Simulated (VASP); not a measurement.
# SrMg3 (Pm-3m) in VASP: further runs

SrMg3 is run at these levels: PBEsol; tasks: single point, relaxation of cell and atoms.

Program: VASP 6.6.1. These are calculated values, not measurements. Logs are shortened: lines on timing, memory, paths and dates and some standing lists are left out, and cuts for length are marked.

## Step 1: The cell of the first run

The structure is cubic, space group Pm-3m (No. 221). The conventional cell has a = 4.900 Å, b = 4.900 Å, c = 4.900 Å, α = 90.00°, β = 90.00°, γ = 90.00°. Within 4.6 Å of Sr (site symmetry m-3m) lie 12 Mg at 3.46 Å. Mg (site symmetry 4/mmm) has 4 Sr at 3.46 Å and 8 Mg at 3.46 Å within 4.6 Å.

## Step 2: Single point, PBEsol

File INCAR:

```
PREC = Accurate
ENCUT = 520
EDIFF = 1E-6
ISMEAR = 1
SIGMA = 0.02
LREAL = F
LASPH = T
NELM = 100
ALGO = Normal
ISIF = 2
LWAVE = F
LCHARG = T
GGA = PS
LELF = T
LVHAR = T
NBANDS = 16
```

File KPOINTS:

```
Automatic mesh
0
Gamma
  5 5 5
```

File POSCAR:

```
SrMg3
1.0
    4.8998215292      0.0000000000      0.0000000000
    0.0000000000      4.8998215292      0.0000000000
    0.0000000000      0.0000000000      4.8998215292
Sr Mg
1 3
Direct
    0.0000000000      0.0000000000      0.0000000000
    0.5000000000      0.5000000000      0.0000000000
    0.5000000000      0.0000000000      0.5000000000
    0.0000000000      0.5000000000      0.5000000000
```

Potentials or basis: VASP PAW PBE potentials, release 64 (Sr_sv, Mg).

The run is started by

```console
$ cat potpaw_PBE.64/Sr_sv/POTCAR potpaw_PBE.64/Mg/POTCAR > POTCAR
$ mpirun -np 1 vasp_std > vasp.out
```

OUTCAR:

```text
PREC = Accurate
   ENCUT = 520
   EDIFF = 1E-6
   ISMEAR = 1
   LREAL = F
   LASPH = T
   NELM = 100
   ISIF = 2
   GGA = PS

 ion  position               nearest neighbor table
   1  0.000  0.000  0.000-   2 3.46   3 3.46   4 3.46   3 3.46   4 3.46   2 3.46   4 3.46   4 3.46
                             2 3.46   3 3.46   3 3.46   2 3.46
   2  0.500  0.500  0.000-   1 3.46   3 3.46   4 3.46   3 3.46   4 3.46   1 3.46   3 3.46   3 3.46
                             1 3.46   4 3.46   4 3.46   1 3.46
   3  0.500  0.000  0.500-   1 3.46   2 3.46   4 3.46   1 3.46   2 3.46   2 3.46   4 3.46   2 3.46
                             1 3.46   4 3.46   1 3.46   4 3.46
   4  0.000  0.500  0.500-   1 3.46   2 3.46   3 3.46   1 3.46   2 3.46   1 3.46   3 3.46   1 3.46
                             2 3.46   3 3.46   2 3.46   3 3.46

  LATTYP: Found a simple cubic cell.
 ALAT       =     4.8998215292

  Lattice vectors:

 A1 = (   4.8998215292,   0.0000000000,   0.0000000000)
 A2 = (   0.0000000000,   4.8998215292,   0.0000000000)
 A3 = (   0.0000000000,   0.0000000000,   4.8998215292)

Analysis of symmetry for initial positions (statically):
=====================================================================
 Subroutine PRICEL returns:
 Original cell was already a primitive cell.

 Routine SETGRP: Setting up the symmetry group for a
 simple cubic supercell.

 Subroutine GETGRP returns: Found 48 space group operations
 (whereof 48 operations were pure point group operations)
 out of a pool of 48 trial point group operations.

The static configuration has the point symmetry O_h .

Analysis of symmetry for dynamics (positions and initial velocities):
=====================================================================
 Subroutine PRICEL returns:
 Original cell was already a primitive cell.

 Routine SETGRP: Setting up the symmetry group for a
 simple cubic supercell.

 Subroutine GETGRP returns: Found 48 space group operations
 (whereof 48 operations were pure point group operations)
 out of a pool of 48 trial point group operations.

The dynamic configuration has the point symmetry O_h .

 Subroutine INISYM returns: Found 48 space group operations
 (whereof 48 operations are pure point group operations),
 and found     1 'primitive' translations

----------------------------------------------------------------------------------------

                                     Primitive cell

  volume of cell :     117.6361

[... 78 lines left out ...]
   LREAL  =      F    real-space projection
   EDIFFG = 0.1E-04   stopping-criterion for IOM
   NSW    =      0    number of steps for IOM
   IBRION =     -1    ionic relax: 0-MD 1-quasi-New 2-CG
   NFREE  =      0    steps in history (QN), initial steepest desc. (CG)
   ISIF   =      2    stress and relaxation
   ISYM   =      2    0-nonsym 1-usesym 2-fastsym
   POTIM  = 0.5000    time-step for ionic-motion
   TEBEG  =    0.0;   TEEND  =   0.0 temperature during run
   PSTRESS=    0.0 pullay stress
   NELECT =      16.0000    total number of electrons
   NUPDOWN=      -1.0000    fix difference up-down
   EMIN   =  10.00;   EMAX   =-10.00  energy-range for DOS
   EFERMI =   0.00;   METHOD = LEGACY
   ISMEAR =     1;   SIGMA  =   0.02  broadening in eV -4-tet -1-fermi 0-gaus
   EFERMI_NEDOS =   21; number of points for ismear=-14 and -15
   IALGO  =     38    algorithm
   IMIX   =      4    mixing-type and parameters
     AMIX     =   0.40;   BMIX     =  1.00
     AMIX_MAG =   1.60;   BMIX_MAG =  1.00
  volume/ion in A,a.u.               =      29.41       198.46
  Fermi-wavevector in a.u.,A,eV,Ry     =   0.841914  1.590987  9.644078  0.708820
  Thomas-Fermi vector in A             =   1.956536
   LORBIT       =      0    0 simple, 1 ext, 2 COOP (PROOUT), +10 PAW based schemes
   GGA     = PS    functional components
   LHFCALC =     F    Hartree Fock is set to
   AEXX    =    0.0000 exact exchange contribution
   IVDW    =     0    specifies the selected vdW correction
   LEPSILON=     F    determine dielectric tensor
   LRPA    =     F    only Hartree local field effects (RPA)
 non-spin polarized calculation
 Methfessel and Paxton  Order N= 1 SIGMA  =   0.02
  energy-cutoff  :      520.00
  volume of cell :      117.64
 maximum number of plane-waves:      3177
   NGX = 19   NGY = 19   NGZ = 19

 number of electron      16.0000000 magnetization

 Free energy of the ion-electron system (eV)
  ---------------------------------------------------
  ext. energy  EPLUGINS =         0.00000000
  ---------------------------------------------------
  free energy    TOTEN  =        -6.92370128 eV

  energy without entropy =       -6.92319118  energy(sigma->0) =       -6.92353125

 E-fermi :   2.0822     XC(G=0):  -8.2756

 val. band max:        1.9918205698   @ k =   0.4000   0.4000   0.4000
 cond. band min:       2.0865142398   @ k =   0.4000   0.2000   0.0000
 fundamental gap:      0.0946936700
 Fermi energy:         2.0821917731

 k-point     1 :       0.0000    0.0000    0.0000
  band No.  band energies     occupation
      1     -33.4488      2.00000
      2     -15.5279      2.00000
      3     -15.5279      2.00000
      4     -15.5279      2.00000
      5      -3.5729      2.00000
      6       1.4627      2.00000
[... 167 lines left out ...]
      3     -15.5529      2.00000
      4     -15.5529      2.00000
      5      -0.7481      2.00000
      6       0.1685      2.00000
[... 8 lines left out ...]
     15       7.8407      0.00000
     16       7.8475      0.00000

------------------------ aborting loop because EDIFF is reached ----------------------------------------

  FORCE on cell =-STRESS in cart. coord.  units (eV):
  Direction    XX          YY          ZZ          XY          YZ          ZX
  --------------------------------------------------------------------------------------
  -------------------------------------------------------------------------------------
  Total       -0.0015257     -0.0015257     -0.0015257      0.0000000      0.0000000     -0.0000000
  in kB       -0.0207799     -0.0207799     -0.0207799      0.0000000      0.0000000     -0.0000000
  external PRESSURE =      -0.0207799 kB  Pullay stress =       0.0000000 kB

 VOLUME and BASIS-vectors are now :
 -----------------------------------------------------------------------------
  energy-cutoff  :      520.00
  volume of cell :      117.64
      direct lattice vectors                 reciprocal lattice vectors
     4.899821529  0.000000000  0.000000000     0.204089066  0.000000000  0.000000000
     0.000000000  4.899821529  0.000000000     0.000000000  0.204089066  0.000000000
     0.000000000  0.000000000  4.899821529     0.000000000  0.000000000  0.204089066

 POSITION                                       TOTAL-FORCE (eV/Angst)
 -----------------------------------------------------------------------------------
      0.00000      0.00000      0.00000         0.000000      0.000000      0.000000
      2.44991      2.44991      0.00000         0.000000      0.000000      0.000000
      2.44991      0.00000      2.44991         0.000000      0.000000      0.000000
      0.00000      2.44991      2.44991         0.000000      0.000000      0.000000
 -----------------------------------------------------------------------------------
    total drift:                                0.000000     -0.000000     -0.000000

  FREE ENERGIE OF THE ION-ELECTRON SYSTEM (eV)
  ---------------------------------------------------
  free  energy   TOTEN  =        -6.9237012809 eV

  energy  without entropy=       -6.9231911782  energy(sigma->0) =       -6.92353125
```

Wall time 17 s (1 thread of Intel Xeon 6975P-C, shared host); peak memory 0.21 GiB.

Results:

* Free energy: -6.9237 eV
* Pressure: 0.0 GPa
* Band gap on the k mesh: zero (bands 8 and 9 overlap by 0.76 eV)

Caveat: the PAW data sets were made with another functional, which shifts forces and pressure a little.

## Step 3: Relaxation of cell and atoms, PBEsol

This run uses another cell than the first one, of 30.18 Å³/atom.

File INCAR:

```
PREC = Accurate
ENCUT = 600
EDIFF = 1E-6
ISMEAR = 1
SIGMA = 0.02
LREAL = False
LASPH = True
NELM = 60
ALGO = Normal
ISIF = 3
LWAVE = False
LCHARG = False
GGA = PS
IBRION = 2
NSW = 80
EDIFFG = -0.03
```

KPOINTS is that of step 2.

File POSCAR:

```
SrMg3
1.0
    4.9425260000      0.0000000000      0.0000000000
    0.0000000000      4.9425260000      0.0000000000
    0.0000000000      0.0000000000      4.9425260000
Sr Mg
1 3
Direct
    0.0000000000      0.0000000000      0.0000000000
    0.5000000000      0.5000000000      0.0000000000
    0.5000000000      0.0000000000      0.5000000000
    0.0000000000      0.5000000000      0.5000000000
```

Potentials or basis: VASP PAW PBE potentials, release 64 (Sr_sv, Mg).

The run is started by

```console
$ cat potpaw_PBE.64/Sr_sv/POTCAR potpaw_PBE.64/Mg/POTCAR > POTCAR
$ mpirun -np 1 vasp_std > vasp.out
```

Run time: 38 s. Hardware: 1 thread of Intel Xeon 6975P-C, shared host; peak memory 0.25 GiB.

It converged, with:

| Item | Value |
| --- | --- |
| Free energy | -6.9238 eV |
| Relaxed volume | 29.43 Å³/atom |
| Relaxed cell | a = 4.901 Å, b = 4.901 Å, c = 4.901 Å, α = 90.00°, β = 90.00°, γ = 90.00° |
| Space group after relaxing (to 0.1 Å) | Pm-3m (No. 221) |
| Energy gained by relaxing | 1.7 meV/atom |
| Ionic steps | 3 |
| Pressure after relaxing | 0.0 GPa |
| Band gap on the k mesh | zero (bands 8 and 9 overlap by 0.76 eV) |

The path:
| step | energy change (eV) | largest force (eV/Å) | pressure (GPa) | volume (Å³) |
| --- | --- | --- | --- | --- |
| 1 | 0.0000 | 0.0000 | -0.67 | 120.74 |
| 2 | -0.0060 | 0.0000 | -0.20 | 118.56 |
| 3 | -0.0066 | 0.0000 | -0.01 | 117.71 |

Final structure:
```xyz
4
Lattice="4.9008 0.0000 0.0000 0.0000 4.9008 0.0000 0.0000 0.0000 4.9008" Properties=species:S:1:pos:R:3 pbc="T T T"
Sr    0.0000    0.0000    0.0000
Mg    2.4504    2.4504    0.0000
Mg    2.4504    0.0000    2.4504
Mg    0.0000    2.4504    2.4504
```

Levels at points of the mesh, in eV from the Fermi level:
```csv
k point,band 4,band 5,band 6,band 7,band 8,band 9,band 10,band 11
"(0.00, 0.00, 0.00)",-17.61,-5.65,-0.62,-0.62,0.44,0.44,0.44,2.32
```

Caveat: the PAW data sets were made with another functional, which shifts forces and pressure a little.
